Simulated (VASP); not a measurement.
# ScF3 (Pm-3m) in VASP: single point with r2SCAN

Aim: the single point of ScF3 with r2SCAN.

All numbers are computed with VASP 6.6.1; they aren't measurements. Logs are shortened: lines on timing, memory, paths and dates and some standing lists are left out, and cuts for length are marked.

## 1. The cell of the first run

Symmetry: Pm-3m, No. 221, cubic system. Conventional cell: a = 4.012 Å, b = 4.012 Å, c = 4.012 Å, α = 90.00°, β = 90.00°, γ = 90.00°. Within 2.7 Å of Sc (site symmetry m-3m) lie 6 F at 2.01 Å. F (site symmetry 4/mmm) has 2 Sc at 2.01 Å within 2.7 Å.

## 2. Single point, r2SCAN

POSCAR

```
ScF3
1.0
    4.0124500000      0.0000000000      0.0000000000
    0.0000000000      4.0124500000      0.0000000000
    0.0000000000      0.0000000000      4.0124500000
Sc F
1 3
Direct
    0.0000000000      0.0000000000      0.0000000000
    0.5000000000      0.0000000000      0.0000000000
    0.0000000000      0.5000000000      0.0000000000
    0.0000000000      0.0000000000      0.5000000000
```

INCAR.step1

```
PREC     = Accurate       # precision mode
ENCUT    = 660            # plane-wave cutoff, eV
ISMEAR   = 0              # smearing method
SIGMA    = 0.01           # smearing width, eV
LREAL    = F              # projectors in reciprocal space
LASPH    = T              # aspherical terms in the spheres
NELM     = 120            # most SCF steps
NBANDS   = 24             # bands
GGA      = PE             # functional
ALGO     = Normal         # electronic algorithm
EDIFF    = 1E-5           # SCF threshold, eV
LWAVE    = T              # write WAVECAR
LCHARG   = F              # write CHGCAR
GGA_COMPAT= F
```

INCAR.step2

```
PREC     = Accurate       # precision mode
ENCUT    = 660            # plane-wave cutoff, eV
EDIFF    = 1E-6           # SCF threshold, eV
ISMEAR   = 0              # smearing method
SIGMA    = 0.01           # smearing width, eV
LREAL    = F              # projectors in reciprocal space
LASPH    = T              # aspherical terms in the spheres
NELM     = 120            # most SCF steps
ALGO     = Normal         # electronic algorithm
ISIF     = 2              # what is computed and relaxed
LWAVE    = F              # write WAVECAR
LCHARG   = F              # write CHGCAR
METAGGA  = R2SCAN         # meta-GGA
LMIXTAU  = T            
NBANDS   = 24             # bands
ISTART   = 1            
GGA_COMPAT= F
```

KPOINTS

```
Automatic mesh
0
Gamma
  4 4 4
```

Potentials or basis: VASP PAW PBE potentials, release 64 (Sc_sv, F).

On the command line:

```bash
cat potpaw_PBE.64/Sc_sv/POTCAR potpaw_PBE.64/F/POTCAR > POTCAR
cp INCAR.step1 INCAR
mpirun -np 1 vasp_std > vasp.out
cp INCAR.step2 INCAR
mpirun -np 1 vasp_std > vasp.out
```

OUTCAR:

```text
PREC = Accurate
   ENCUT = 660
   EDIFF = 1E-6
   ISMEAR = 0
   LREAL = F
   LASPH = T
   NELM = 120
   ISIF = 2
   METAGGA = R2SCAN
   ISTART = 1

 ion  position               nearest neighbor table
   1  0.000  0.000  0.000-   2 2.01   3 2.01   4 2.01   4 2.01   3 2.01   2 2.01
   2  0.500  0.000  0.000-   1 2.01   1 2.01
   3  0.000  0.500  0.000-   1 2.01   1 2.01
   4  0.000  0.000  0.500-   1 2.01   1 2.01

  LATTYP: Found a simple cubic cell.
 ALAT       =     4.0124500000

  Lattice vectors:

 A1 = (   4.0124500000,   0.0000000000,   0.0000000000)
 A2 = (   0.0000000000,   4.0124500000,   0.0000000000)
 A3 = (   0.0000000000,   0.0000000000,   4.0124500000)

Analysis of symmetry for initial positions (statically):
=====================================================================
 Subroutine PRICEL returns:
 Original cell was already a primitive cell.

 Routine SETGRP: Setting up the symmetry group for a
 simple cubic supercell.

 Subroutine GETGRP returns: Found 48 space group operations
 (whereof 48 operations were pure point group operations)
 out of a pool of 48 trial point group operations.

The static configuration has the point symmetry O_h .

Analysis of symmetry for dynamics (positions and initial velocities):
=====================================================================
 Subroutine PRICEL returns:
 Original cell was already a primitive cell.

 Routine SETGRP: Setting up the symmetry group for a
 simple cubic supercell.

 Subroutine GETGRP returns: Found 48 space group operations
 (whereof 48 operations were pure point group operations)
 out of a pool of 48 trial point group operations.

The dynamic configuration has the point symmetry O_h .

 Subroutine INISYM returns: Found 48 space group operations
 (whereof 48 operations are pure point group operations),
 and found     1 'primitive' translations

----------------------------------------------------------------------------------------

                                     Primitive cell

  volume of cell :      64.5995

  direct lattice vectors                    reciprocal lattice vectors
     4.012450000  0.000000000  0.000000000     0.249224289  0.000000000  0.000000000
     0.000000000  4.012450000  0.000000000     0.000000000  0.249224289  0.000000000
     0.000000000  0.000000000  4.012450000     0.000000000  0.000000000  0.249224289

  length of vectors
     4.012450000  4.012450000  4.012450000     0.249224289  0.249224289  0.249224289

  position of ions in fractional coordinates (direct lattice)
     0.000000000  0.000000000  0.000000000
     0.500000000  0.000000000  0.000000000
     0.000000000  0.500000000  0.000000000
     0.000000000  0.000000000  0.500000000

  ion indices of the primitive-cell ions
   primitive index   ion index
                 1           1
                 2           2
                 3           3
                 4           4

----------------------------------------------------------------------------------------

 KPOINTS: Automatic mesh

Automatic generation of k-mesh.
 Grid dimensions read from file:
 generate k-points for:    4    4    4

 Generating k-lattice:

  Cartesian coordinates                     Fractional coordinates (reciprocal lattice)
     0.062306072  0.000000000  0.000000000     0.250000000  0.000000000  0.000000000
     0.000000000  0.062306072  0.000000000     0.000000000  0.250000000  0.000000000
     0.000000000  0.000000000  0.062306072     0.000000000  0.000000000  0.250000000

  Length of vectors
     0.062306072  0.062306072  0.062306072

  Shift w.r.t. Gamma in fractional coordinates (k-lattice)
     0.000000000  0.000000000  0.000000000

 Subroutine IBZKPT returns following result:
 ===========================================

 Found     10 irreducible k-points:

 Following reciprocal coordinates:
            Coordinates               Weight
  0.000000  0.000000  0.000000      1.000000
  0.250000  0.000000  0.000000      6.000000
  0.500000  0.000000  0.000000      3.000000
  0.250000  0.250000  0.000000     12.000000
  0.500000  0.250000  0.000000     12.000000
  0.500000  0.500000  0.000000      3.000000
  0.250000  0.250000  0.250000      8.000000
  0.500000  0.250000  0.250000     12.000000
  0.500000  0.500000  0.250000      6.000000
  0.500000  0.500000  0.500000      1.000000
   k-points           NKPTS =     10   k-points in BZ     NKDIM =     10   number of bands    NBANDS=     24
   number of dos      NEDOS =    301   number of ions     NIONS =      4
   total plane-waves  NPLWV =  46656
   dimension x,y,z NGX =    36 NGY =   36 NGZ =   36
   dimension x,y,z NGXF=    72 NGYF=   72 NGZF=   72
   ions per type =               1   3
   NGX,Y,Z   is equivalent  to a cutoff of  14.92, 14.92, 14.92 a.u.
   NGXF,Y,Z  is equivalent  to a cutoff of  29.83, 29.83, 29.83 a.u.
 SYSTEM =  unknown system
   PREC   = accura    normal or accurate (medium, high low for compatibility)
   ISTART =      1    job   : 0-new  1-cont  2-samecut
   ICHARG =      0    charge: 1-file 2-atom 10-const
   ISPIN  =      1    spin polarized calculation?
   LNONCOLLINEAR =      F non collinear calculations
   LSORBIT =      F    spin-orbit coupling
   LASPH  =      T    aspherical Exc in radial PAW
   ENCUT  =  660.0 eV  48.51 Ry    6.96 a.u.   8.41  8.41  8.41*2*pi/ulx,y,z
   NELM   =    120;   NELMIN=  2; NELMDL=  0     # of ELM steps
   EDIFF  = 0.1E-05   stopping-criterion for ELM
   LREAL  =      F    real-space projection
   EDIFFG = 0.1E-04   stopping-criterion for IOM
   NSW    =      0    number of steps for IOM
   IBRION =     -1    ionic relax: 0-MD 1-quasi-New 2-CG
   NFREE  =      0    steps in history (QN), initial steepest desc. (CG)
   ISIF   =      2    stress and relaxation
   ISYM   =      2    0-nonsym 1-usesym 2-fastsym
   POTIM  = 0.5000    time-step for ionic-motion
   TEBEG  =    0.0;   TEEND  =   0.0 temperature during run
   PSTRESS=    0.0 pullay stress
   NELECT =      32.0000    total number of electrons
   NUPDOWN=      -1.0000    fix difference up-down
   EMIN   =  10.00;   EMAX   =-10.00  energy-range for DOS
   EFERMI =   0.00;   METHOD = LEGACY
   ISMEAR =     0;   SIGMA  =   0.01  broadening in eV -4-tet -1-fermi 0-gaus
   EFERMI_NEDOS =   21; number of points for ismear=-14 and -15
   IALGO  =     38    algorithm
   IMIX   =      4    mixing-type and parameters
     AMIX     =   0.40;   BMIX     =  1.00
     AMIX_MAG =   1.60;   BMIX_MAG =  1.00
  volume/ion in A,a.u.               =      16.15       108.98
  Fermi-wavevector in a.u.,A,eV,Ry     =   1.295334  2.447827 22.829091  1.677891
  Thomas-Fermi vector in A             =   2.426861
   LORBIT       =      0    0 simple, 1 ext, 2 COOP (PROOUT), +10 PAW based schemes
   METAGGA = R2SCAN    functional components
   LHFCALC =     F    Hartree Fock is set to
   AEXX    =    0.0000 exact exchange contribution
   IVDW    =     0    specifies the selected vdW correction
   LEPSILON=     F    determine dielectric tensor
   LRPA    =     F    only Hartree local field effects (RPA)
 non-spin polarized calculation
 Gauss-broadening in eV      SIGMA  =   0.01
  energy-cutoff  :      660.00
  volume of cell :       64.60
 maximum number of plane-waves:      2517
 NGX is ok and might be reduce to    36
   NGX = 17   NGY = 17   NGZ = 17

 number of electron      31.9999988 magnetization

 Free energy of the ion-electron system (eV)
  ---------------------------------------------------
  ext. energy  EPLUGINS =         0.00000000
  ---------------------------------------------------
  free energy    TOTEN  =       -37.63330814 eV

  energy without entropy =      -37.63330814  energy(sigma->0) =      -37.63330814

 E-fermi :  -3.9906     XC(G=0):  -8.6551

 val. band max:       -4.0806828778   @ k =   0.5000   0.5000   0.5000
 cond. band min:       3.0115132863   @ k =   0.0000   0.0000   0.0000
 fundamental gap:      7.0921961641
 Fermi energy:        -3.9906417909

 k-point     1 :       0.0000    0.0000    0.0000
  band No.  band energies     occupation
      1     -51.6155      2.00000
      2     -29.3144      2.00000
      3     -29.3144      2.00000
      4     -29.3144      2.00000
      5     -25.2756      2.00000
      6     -25.0256      2.00000
[... 16 lines left out ...]
     23      13.0612      0.00000
     24      13.0612      0.00000

 k-point     2 :       0.2500    0.0000    0.0000
  band No.  band energies     occupation
      1     -51.6128      2.00000
      2     -29.5957      2.00000
      3     -29.3123      2.00000
      4     -29.3123      2.00000
      5     -25.2011      2.00000
      6     -25.0232      2.00000
[... 16 lines left out ...]
     23      10.5159      0.00000
     24      13.6453      0.00000

 k-point     3 :       0.5000    0.0000    0.0000
  band No.  band energies     occupation
      1     -51.6102      2.00000
      2     -29.8344      2.00000
      3     -29.3101      2.00000
      4     -29.3101      2.00000
      5     -25.1867      2.00000
      6     -25.0209      2.00000
[... 16 lines left out ...]
     23       8.5167      0.00000
     24      14.3621      0.00000

 k-point     4 :       0.2500    0.2500    0.0000
  band No.  band energies     occupation
      1     -51.6102      2.00000
      2     -29.5951      2.00000
      3     -29.5913      2.00000
      4     -29.3101      2.00000
      5     -25.1183      2.00000
      6     -24.6334      2.00000
[... 16 lines left out ...]
     23      10.8514      0.00000
     24      11.2049      0.00000

 k-point     5 :       0.5000    0.2500    0.0000
  band No.  band energies     occupation
      1     -51.6076      2.00000
      2     -29.8317      2.00000
      3     -29.5907      2.00000
      4     -29.3080      2.00000
      5     -25.1080      2.00000
      6     -24.5974      2.00000
[... 16 lines left out ...]
     23       8.9679      0.00000
     24      11.9071      0.00000

 k-point     6 :       0.5000    0.5000    0.0000
  band No.  band energies     occupation
      1     -51.6050      2.00000
      2     -29.8289      2.00000
      3     -29.8289      2.00000
      4     -29.3058      2.00000
      5     -25.0987      2.00000
      6     -24.1337      2.00000
[... 16 lines left out ...]
     23       9.7573      0.00000
     24       9.7573      0.00000

 k-point     7 :       0.2500    0.2500    0.2500
  band No.  band energies     occupation
      1     -51.6076      2.00000
      2     -29.5945      2.00000
      3     -29.5889      2.00000
      4     -29.5889      2.00000
      5     -24.6870      2.00000
      6     -24.5627      2.00000
[... 16 lines left out ...]
     23      11.3347      0.00000
     24      11.4369      0.00000

 k-point     8 :       0.5000    0.2500    0.2500
  band No.  band energies     occupation
      1     -51.6050      2.00000
      2     -29.8290      2.00000
      3     -29.5901      2.00000
      4     -29.5864      2.00000
      5     -24.6433      2.00000
      6     -24.5606      2.00000
[... 16 lines left out ...]
     23       9.4637      0.00000
     24      11.5973      0.00000

 k-point     9 :       0.5000    0.5000    0.2500
  band No.  band energies     occupation
      1     -51.6024      2.00000
      2     -29.8262      2.00000
      3     -29.8262      2.00000
      4     -29.5858      2.00000
      5     -24.5997      2.00000
      6     -24.1316      2.00000
[... 16 lines left out ...]
     23      10.3814      0.00000
     24      10.3814      0.00000

 k-point    10 :       0.5000    0.5000    0.5000
  band No.  band energies     occupation
      1     -51.5997      2.00000
      2     -29.8235      2.00000
      3     -29.8235      2.00000
      4     -29.8235      2.00000
      5     -24.1296      2.00000
      6     -24.1296      2.00000
[... 16 lines left out ...]
     23      12.1904      0.00000
     24      12.1910      0.00000

------------------------ aborting loop because EDIFF is reached ----------------------------------------

  FORCE on cell =-STRESS in cart. coord.  units (eV):
  Direction    XX          YY          ZZ          XY          YZ          ZX
  --------------------------------------------------------------------------------------
  -------------------------------------------------------------------------------------
  Total        0.8356052      0.8356052      0.8356052      0.0000000      0.0000000      0.0000000
  in kB       20.7244394     20.7244394     20.7244394      0.0000000      0.0000000      0.0000000
  external PRESSURE =      20.7244394 kB  Pullay stress =       0.0000000 kB

 VOLUME and BASIS-vectors are now :
 -----------------------------------------------------------------------------
  energy-cutoff  :      660.00
  volume of cell :       64.60
      direct lattice vectors                 reciprocal lattice vectors
     4.012450000  0.000000000  0.000000000     0.249224289  0.000000000  0.000000000
     0.000000000  4.012450000  0.000000000     0.000000000  0.249224289  0.000000000
     0.000000000  0.000000000  4.012450000     0.000000000  0.000000000  0.249224289

 POSITION                                       TOTAL-FORCE (eV/Angst)
 -----------------------------------------------------------------------------------
      0.00000      0.00000      0.00000         0.000000      0.000000      0.000000
      2.00623      0.00000      0.00000         0.000000      0.000000      0.000000
      0.00000      2.00623      0.00000         0.000000      0.000000      0.000000
      0.00000      0.00000      2.00623         0.000000      0.000000      0.000000
 -----------------------------------------------------------------------------------
    total drift:                                0.000000      0.000000     -0.000000

  FREE ENERGIE OF THE ION-ELECTRON SYSTEM (eV)
  ---------------------------------------------------
  free  energy   TOTEN  =       -37.6333081394 eV

  energy  without entropy=      -37.6333081394  energy(sigma->0) =      -37.63330814
```

Wall time 2.1 min (1 thread of Intel Xeon 8481C, shared host); peak memory 0.22 GiB.

Results:

| Item | Value |
| --- | --- |
| Free energy | -37.6333 eV |
| Pressure | 2.1 GPa |
| Band gap on the k mesh | 7.09 eV (least direct gap 7.61 eV) |

Levels at points of the mesh, in eV from the valence-band top:
| k point | band 14 | band 15 | band 16 | band 17 | band 18 | band 19 |
| --- | --- | --- | --- | --- | --- | --- |
| (0.00, 0.00, 0.00) | -0.52 | -0.52 | -0.52 | 7.09 | 7.09 | 7.09 |
| (0.50, 0.00, 0.00) | -0.70 | -0.53 | -0.53 | 7.13 | 7.96 | 7.96 |
| (0.50, 0.50, 0.00) | -0.93 | -0.93 | 0.00 | 8.00 | 8.00 | 8.63 |
| (0.50, 0.50, 0.50) | 0.00 | 0.00 | 0.00 | 8.67 | 8.67 | 8.67 |

Caveat: the PAW data sets were made with another functional, which shifts forces and pressure a little. r2SCAN opens gaps a little over a GGA but as a rule still falls short of measured ones.
